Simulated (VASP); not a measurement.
# NiAsRh (P4/nmm) in VASP: notebook

The runs below take NiAsRh through single point, with r2SCAN.

All numbers are computed with VASP 6.6.1; they aren't measurements. Logs are shortened: lines on timing, memory, paths and dates and some standing lists are left out, and cuts for length are marked.

**1. The cell of the first run**

It takes space group P4/nmm (No. 129, tetragonal). Conventional cell: a = 3.628 Å, b = 3.628 Å, c = 6.143 Å, α = 90.00°, β = 90.00°, γ = 90.00°. Ni (site symmetry -4m2) has 4 As at 2.38 Å and 4 Ni at 2.57 Å and 4 Rh at 2.87 Å within 3.1 Å. Within 3.1 Å of As (site symmetry 4mm) lie 4 Ni at 2.38 Å and 5 Rh at 2.38 to 2.66 Å. Within 3.1 Å of Rh (site symmetry 4mm) lie 5 As at 2.38 to 2.66 Å and 4 Ni at 2.87 Å and 4 Rh at 3.07 Å.

**2. Single point, r2SCAN (13.47 Å³/atom)**

Contents of POSCAR:

```
NiAsRh
1.0
    3.6277636326      0.0000000000      0.0000000000
    0.0000000000      3.6277636326      0.0000000000
    0.0000000000      0.0000000000      6.1429515745
Ni As Rh
2 2 2
Direct
    0.0000000000      0.0000000000      0.0000000000
    0.5000000000      0.5000000000      0.0000000000
    0.0000000000      0.5000000000      0.2502717006
    0.5000000000      0.0000000000      0.7497282994
    0.0000000000      0.5000000000      0.6377136487
    0.5000000000      0.0000000000      0.3622863513
```

Contents of INCAR.step1:

```
SYSTEM = NiAsRh
PREC = Accurate ; ENCUT = 520
ISMEAR = 0 ; SIGMA = 0.1
LREAL = .FALSE. ; LASPH = .TRUE.
NELM = 100 ; NBANDS = 39
GGA = PE ; ALGO = Normal
EDIFF = 1E-4 ; LWAVE = .TRUE.
LCHARG = .FALSE.
```

Contents of INCAR.step2:

```
SYSTEM = NiAsRh
PREC = Accurate ; ENCUT = 520
EDIFF = 1E-6 ; ISMEAR = 0
SIGMA = 0.1 ; LREAL = .FALSE.
LASPH = .TRUE. ; NELM = 100
ALGO = Normal ; ISIF = 2
LWAVE = .FALSE. ; LCHARG = .FALSE.
METAGGA = R2SCAN ; LMIXTAU = .TRUE.
NBANDS = 39 ; ISTART = 1
```

Contents of KPOINTS:

```
Automatic mesh
0
G
  10 10 6
  0 0 0
```

Potentials or basis: VASP PAW PBE potentials, release 64 (Ni, As, Rh_pv).

On the command line:

```sh
cat potpaw_PBE.64/Ni/POTCAR potpaw_PBE.64/As/POTCAR potpaw_PBE.64/Rh_pv/POTCAR > POTCAR
cp INCAR.step1 INCAR
mpirun -np 1 vasp_std > vasp.out
cp INCAR.step2 INCAR
mpirun -np 1 vasp_std > vasp.out
```

OUTCAR:

```text
SYSTEM = NiAsRh
   PREC = Accurate
   ENCUT = 520
   EDIFF = 1E-6
   ISMEAR = 0
   LREAL = .FALSE.
   LASPH = .TRUE.
   NELM = 100
   ISIF = 2
   METAGGA = R2SCAN
   ISTART = 1

 ion  position               nearest neighbor table
   1  0.000  0.000  0.000-   3 2.38   4 2.38   3 2.38   4 2.38   2 2.57   2 2.57   2 2.57   2 2.57
                             5 2.87   6 2.87   6 2.87   5 2.87
   2  0.500  0.500  0.000-   3 2.38   4 2.38   4 2.38   3 2.38   1 2.57   1 2.57   1 2.57   1 2.57
                             5 2.87   6 2.87   5 2.87   6 2.87
   3  0.000  0.500  0.250-   1 2.38   2 2.38   1 2.38   2 2.38   5 2.38   6 2.66   6 2.66   6 2.66
                             6 2.66
   4  0.500  0.000  0.750-   1 2.38   2 2.38   2 2.38   1 2.38   6 2.38   5 2.66   5 2.66   5 2.66
                             5 2.66
   5  0.000  0.500  0.638-   3 2.38   4 2.66   4 2.66   4 2.66   4 2.66   1 2.87   2 2.87   2 2.87
                             1 2.87   6 3.07   6 3.07   6 3.07   6 3.07
   6  0.500  0.000  0.362-   4 2.38   3 2.66   3 2.66   3 2.66   3 2.66   1 2.87   1 2.87   2 2.87
                             2 2.87   5 3.07   5 3.07   5 3.07   5 3.07

  LATTYP: Found a simple tetragonal cell.
 ALAT       =     3.6277636326
 C/A-ratio  =     1.6933163780

  Lattice vectors:

 A1 = (   3.6277636326,   0.0000000000,   0.0000000000)
 A2 = (   0.0000000000,   3.6277636326,   0.0000000000)
 A3 = (   0.0000000000,   0.0000000000,   6.1429515745)

Analysis of symmetry for initial positions (statically):
=====================================================================
 Subroutine PRICEL returns:
 Original cell was already a primitive cell.

 Routine SETGRP: Setting up the symmetry group for a
 simple tetragonal supercell.

 Subroutine GETGRP returns: Found 16 space group operations
 (whereof  8 operations were pure point group operations)
 out of a pool of 16 trial point group operations.

The static configuration has the point symmetry D_2d.
 The point group associated with its full space group is D_4h.

Analysis of symmetry for dynamics (positions and initial velocities):
=====================================================================
 Subroutine PRICEL returns:
 Original cell was already a primitive cell.

 Routine SETGRP: Setting up the symmetry group for a
 simple tetragonal supercell.

 Subroutine GETGRP returns: Found 16 space group operations
 (whereof  8 operations were pure point group operations)
 out of a pool of 16 trial point group operations.

The dynamic configuration has the point symmetry D_2d.
 The point group associated with its full space group is D_4h.

 Subroutine INISYM returns: Found 16 space group operations
 (whereof  8 operations are pure point group operations),
 and found     1 'primitive' translations

----------------------------------------------------------------------------------------

                                     Primitive cell

  volume of cell :      80.8454

  direct lattice vectors                    reciprocal lattice vectors
     3.627763633  0.000000000  0.000000000     0.275651917  0.000000000  0.000000000
     0.000000000  3.627763633  0.000000000     0.000000000  0.275651917  0.000000000
     0.000000000  0.000000000  6.142951574     0.000000000  0.000000000  0.162788195

  length of vectors
     3.627763633  3.627763633  6.142951574     0.275651917  0.275651917  0.162788195

  position of ions in fractional coordinates (direct lattice)
     0.000000000  0.000000000  0.000000000
     0.500000000  0.500000000  0.000000000
     0.000000000  0.500000000  0.250271701
     0.500000000  0.000000000  0.749728299
     0.000000000  0.500000000  0.637713649
     0.500000000  0.000000000  0.362286351

  ion indices of the primitive-cell ions
   primitive index   ion index
                 1           1
                 2           2
                 3           3
                 4           4
                 5           5
                 6           6

----------------------------------------------------------------------------------------

 KPOINTS: Automatic mesh

Automatic generation of k-mesh.
 Grid dimensions read from file:
 generate k-points for:   10   10    6

 Generating k-lattice:

  Cartesian coordinates                     Fractional coordinates (reciprocal lattice)
     0.027565192  0.000000000  0.000000000     0.100000000  0.000000000  0.000000000
     0.000000000  0.027565192  0.000000000     0.000000000  0.100000000  0.000000000
     0.000000000  0.000000000  0.027131366     0.000000000  0.000000000  0.166666667

  Length of vectors
     0.027565192  0.027565192  0.027131366

  Shift w.r.t. Gamma in fractional coordinates (k-lattice)
     0.000000000  0.000000000  0.000000000

 Subroutine IBZKPT returns following result:
 ===========================================

 Found     84 irreducible k-points:

 Following reciprocal coordinates:
            Coordinates               Weight
  0.000000  0.000000  0.000000      1.000000
  0.100000  0.000000  0.000000      4.000000
  0.200000  0.000000  0.000000      4.000000
  0.300000  0.000000  0.000000      4.000000
  0.400000  0.000000  0.000000      4.000000
  0.500000  0.000000  0.000000      2.000000
[... 16 lines left out ...]
  0.100000  0.000000  0.166667      8.000000
  0.200000  0.000000  0.166667      8.000000
 [... further k-points ...]
   k-points           NKPTS =     84   k-points in BZ     NKDIM =     84   number of bands    NBANDS=     39
   number of dos      NEDOS =    301   number of ions     NIONS =      6
   total plane-waves  NPLWV =  37632
   dimension x,y,z NGX =    28 NGY =   28 NGZ =   48
   dimension x,y,z NGXF=    56 NGYF=   56 NGZF=   96
   ions per type =               2   2   2
   NGX,Y,Z   is equivalent  to a cutoff of  12.83, 12.83, 12.99 a.u.
   NGXF,Y,Z  is equivalent  to a cutoff of  25.66, 25.66, 25.98 a.u.
 SYSTEM =  NiAsRh
   PREC   = accura    normal or accurate (medium, high low for compatibility)
   ISTART =      1    job   : 0-new  1-cont  2-samecut
   ICHARG =      0    charge: 1-file 2-atom 10-const
   ISPIN  =      1    spin polarized calculation?
   LNONCOLLINEAR =      F non collinear calculations
   LSORBIT =      F    spin-orbit coupling
   LASPH  =      T    aspherical Exc in radial PAW
   ENCUT  =  520.0 eV  38.22 Ry    6.18 a.u.   6.75  6.75 11.42*2*pi/ulx,y,z
   NELM   =    100;   NELMIN=  2; NELMDL=  0     # of ELM steps
   EDIFF  = 0.1E-05   stopping-criterion for ELM
   LREAL  =      F    real-space projection
   EDIFFG = 0.1E-04   stopping-criterion for IOM
   NSW    =      0    number of steps for IOM
   IBRION =     -1    ionic relax: 0-MD 1-quasi-New 2-CG
   NFREE  =      0    steps in history (QN), initial steepest desc. (CG)
   ISIF   =      2    stress and relaxation
   ISYM   =      2    0-nonsym 1-usesym 2-fastsym
   POTIM  = 0.5000    time-step for ionic-motion
   TEBEG  =    0.0;   TEEND  =   0.0 temperature during run
   PSTRESS=    0.0 pullay stress
   NELECT =      60.0000    total number of electrons
   NUPDOWN=      -1.0000    fix difference up-down
   EMIN   =  10.00;   EMAX   =-10.00  energy-range for DOS
   EFERMI =   0.00;   METHOD = LEGACY
   ISMEAR =     0;   SIGMA  =   0.10  broadening in eV -4-tet -1-fermi 0-gaus
   EFERMI_NEDOS =   21; number of points for ismear=-14 and -15
   IALGO  =     38    algorithm
   IMIX   =      4    mixing-type and parameters
     AMIX     =   0.40;   BMIX     =  1.00
     AMIX_MAG =   1.60;   BMIX_MAG =  1.00
  volume/ion in A,a.u.               =      13.47        90.93
  Fermi-wavevector in a.u.,A,eV,Ry     =   1.482200  2.800952 29.890880  2.196918
  Thomas-Fermi vector in A             =   2.596016
   LORBIT       =      0    0 simple, 1 ext, 2 COOP (PROOUT), +10 PAW based schemes
   METAGGA = R2SCAN    functional components
   LHFCALC =     F    Hartree Fock is set to
   AEXX    =    0.0000 exact exchange contribution
   IVDW    =     0    specifies the selected vdW correction
   LEPSILON=     F    determine dielectric tensor
   LRPA    =     F    only Hartree local field effects (RPA)
 non-spin polarized calculation
 Gauss-broadening in eV      SIGMA  =   0.10
  energy-cutoff  :      520.00
  volume of cell :       80.85
 maximum number of plane-waves:      2204
 NGX is ok and might be reduce to    28
   NGX = 13   NGY = 13   NGZ = 23

 number of electron      60.0000051 magnetization

 Free energy of the ion-electron system (eV)
  ---------------------------------------------------
  ext. energy  EPLUGINS =         0.00000000
  ---------------------------------------------------
  free energy    TOTEN  =      -104.16143440 eV

  energy without entropy =     -104.15850278  energy(sigma->0) =     -104.15996859

 E-fermi :   9.9031     XC(G=0): -13.6600

 val. band max:        9.8625261975   @ k =   0.1000   0.0000   0.1667
 cond. band min:       9.9324777055   @ k =   0.2000   0.1000   0.5000
 fundamental gap:      0.0699515080
 Fermi energy:         9.9030560156

 k-point     1 :       0.0000    0.0000    0.0000
  band No.  band energies     occupation
      1     -37.9444      2.00000
      2     -37.8973      2.00000
      3     -37.7413      2.00000
      4     -37.7413      2.00000
      5     -37.6790      2.00000
      6     -37.6790      2.00000
[... 31 lines left out ...]
     38      16.8985      0.00000
     39      16.8985      0.00000

 k-point     2 :       0.1000    0.0000    0.0000
  band No.  band energies     occupation
      1     -37.9437      2.00000
      2     -37.8993      2.00000
      3     -37.7402      2.00000
      4     -37.7396      2.00000
      5     -37.6814      2.00000
      6     -37.6803      2.00000
[... 913 lines left out ...]
     38      17.1359      0.00000
     39      17.3761      0.00000

 k-point    24 :       0.2000    0.0000    0.1667
  band No.  band energies     occupation
      1     -37.9416      2.00000
      2     -37.9049      2.00000
      3     -37.7372      2.00000
      4     -37.7346      2.00000
      5     -37.6882      2.00000
      6     -37.6842      2.00000
[... 31 lines left out ...]
     38      17.6539      0.00000
     39      17.7105      0.00000

 [... further k-points ...]

------------------------ aborting loop because EDIFF is reached ----------------------------------------

  FORCE on cell =-STRESS in cart. coord.  units (eV):
  Direction    XX          YY          ZZ          XY          YZ          ZX
  --------------------------------------------------------------------------------------
  -------------------------------------------------------------------------------------
  Total       -2.6763657     -2.6763657     -2.6373417      0.0000000      0.0000000      0.0000000
  in kB      -53.0396898    -53.0396898    -52.2663196      0.0000000      0.0000000      0.0000000
  external PRESSURE =     -52.7818997 kB  Pullay stress =       0.0000000 kB

 VOLUME and BASIS-vectors are now :
 -----------------------------------------------------------------------------
  energy-cutoff  :      520.00
  volume of cell :       80.85
      direct lattice vectors                 reciprocal lattice vectors
     3.627763633  0.000000000  0.000000000     0.275651917  0.000000000  0.000000000
     0.000000000  3.627763633  0.000000000     0.000000000  0.275651917  0.000000000
     0.000000000  0.000000000  6.142951574     0.000000000  0.000000000  0.162788195

 POSITION                                       TOTAL-FORCE (eV/Angst)
 -----------------------------------------------------------------------------------
      0.00000      0.00000      0.00000        -0.000000      0.000000      0.000000
      1.81388      1.81388      0.00000        -0.000000      0.000000      0.000000
      0.00000      1.81388      1.53741        -0.000000      0.000000      0.002868
      1.81388      0.00000      4.60554        -0.000000      0.000000     -0.002868
      0.00000      1.81388      3.91744        -0.000000      0.000000     -0.000869
      1.81388      0.00000      2.22551         0.000000      0.000000      0.000869
 -----------------------------------------------------------------------------------
    total drift:                                0.000000      0.000000      0.000000

  FREE ENERGIE OF THE ION-ELECTRON SYSTEM (eV)
  ---------------------------------------------------
  free  energy   TOTEN  =      -104.1614343976 eV

  energy  without entropy=     -104.1585027849  energy(sigma->0) =     -104.15996859
```

Run time: 25 min. Hardware: 1 thread of Intel Xeon 8259CL, shared host; peak memory 0.37 GiB.

What came out:

```yaml
Free_energy: -104.1614 eV
Pressure: -5.3 GPa
Band_gap_on_the_k_mesh: zero (bands 30 and 31 overlap by 1.51 eV)
```

Forces in eV/Å, atoms in the order of the input:
```
Ni   0.000  0.000  0.000
Ni   0.000  0.000  0.000
As   0.000  0.000  0.003
As   0.000  0.000 -0.003
Rh   0.000  0.000 -0.001
Rh   0.000  0.000  0.001
```

Caveat: the cell stands under tension; the PAW data sets were made with another functional, which shifts forces and pressure a little. Spin polarisation is off, so any magnetic state and its effect on volume and gap are missing.

[end of part 1 of 3]

The gap in the log of VASP goes by the Fermi energy; the results here count the filled bands.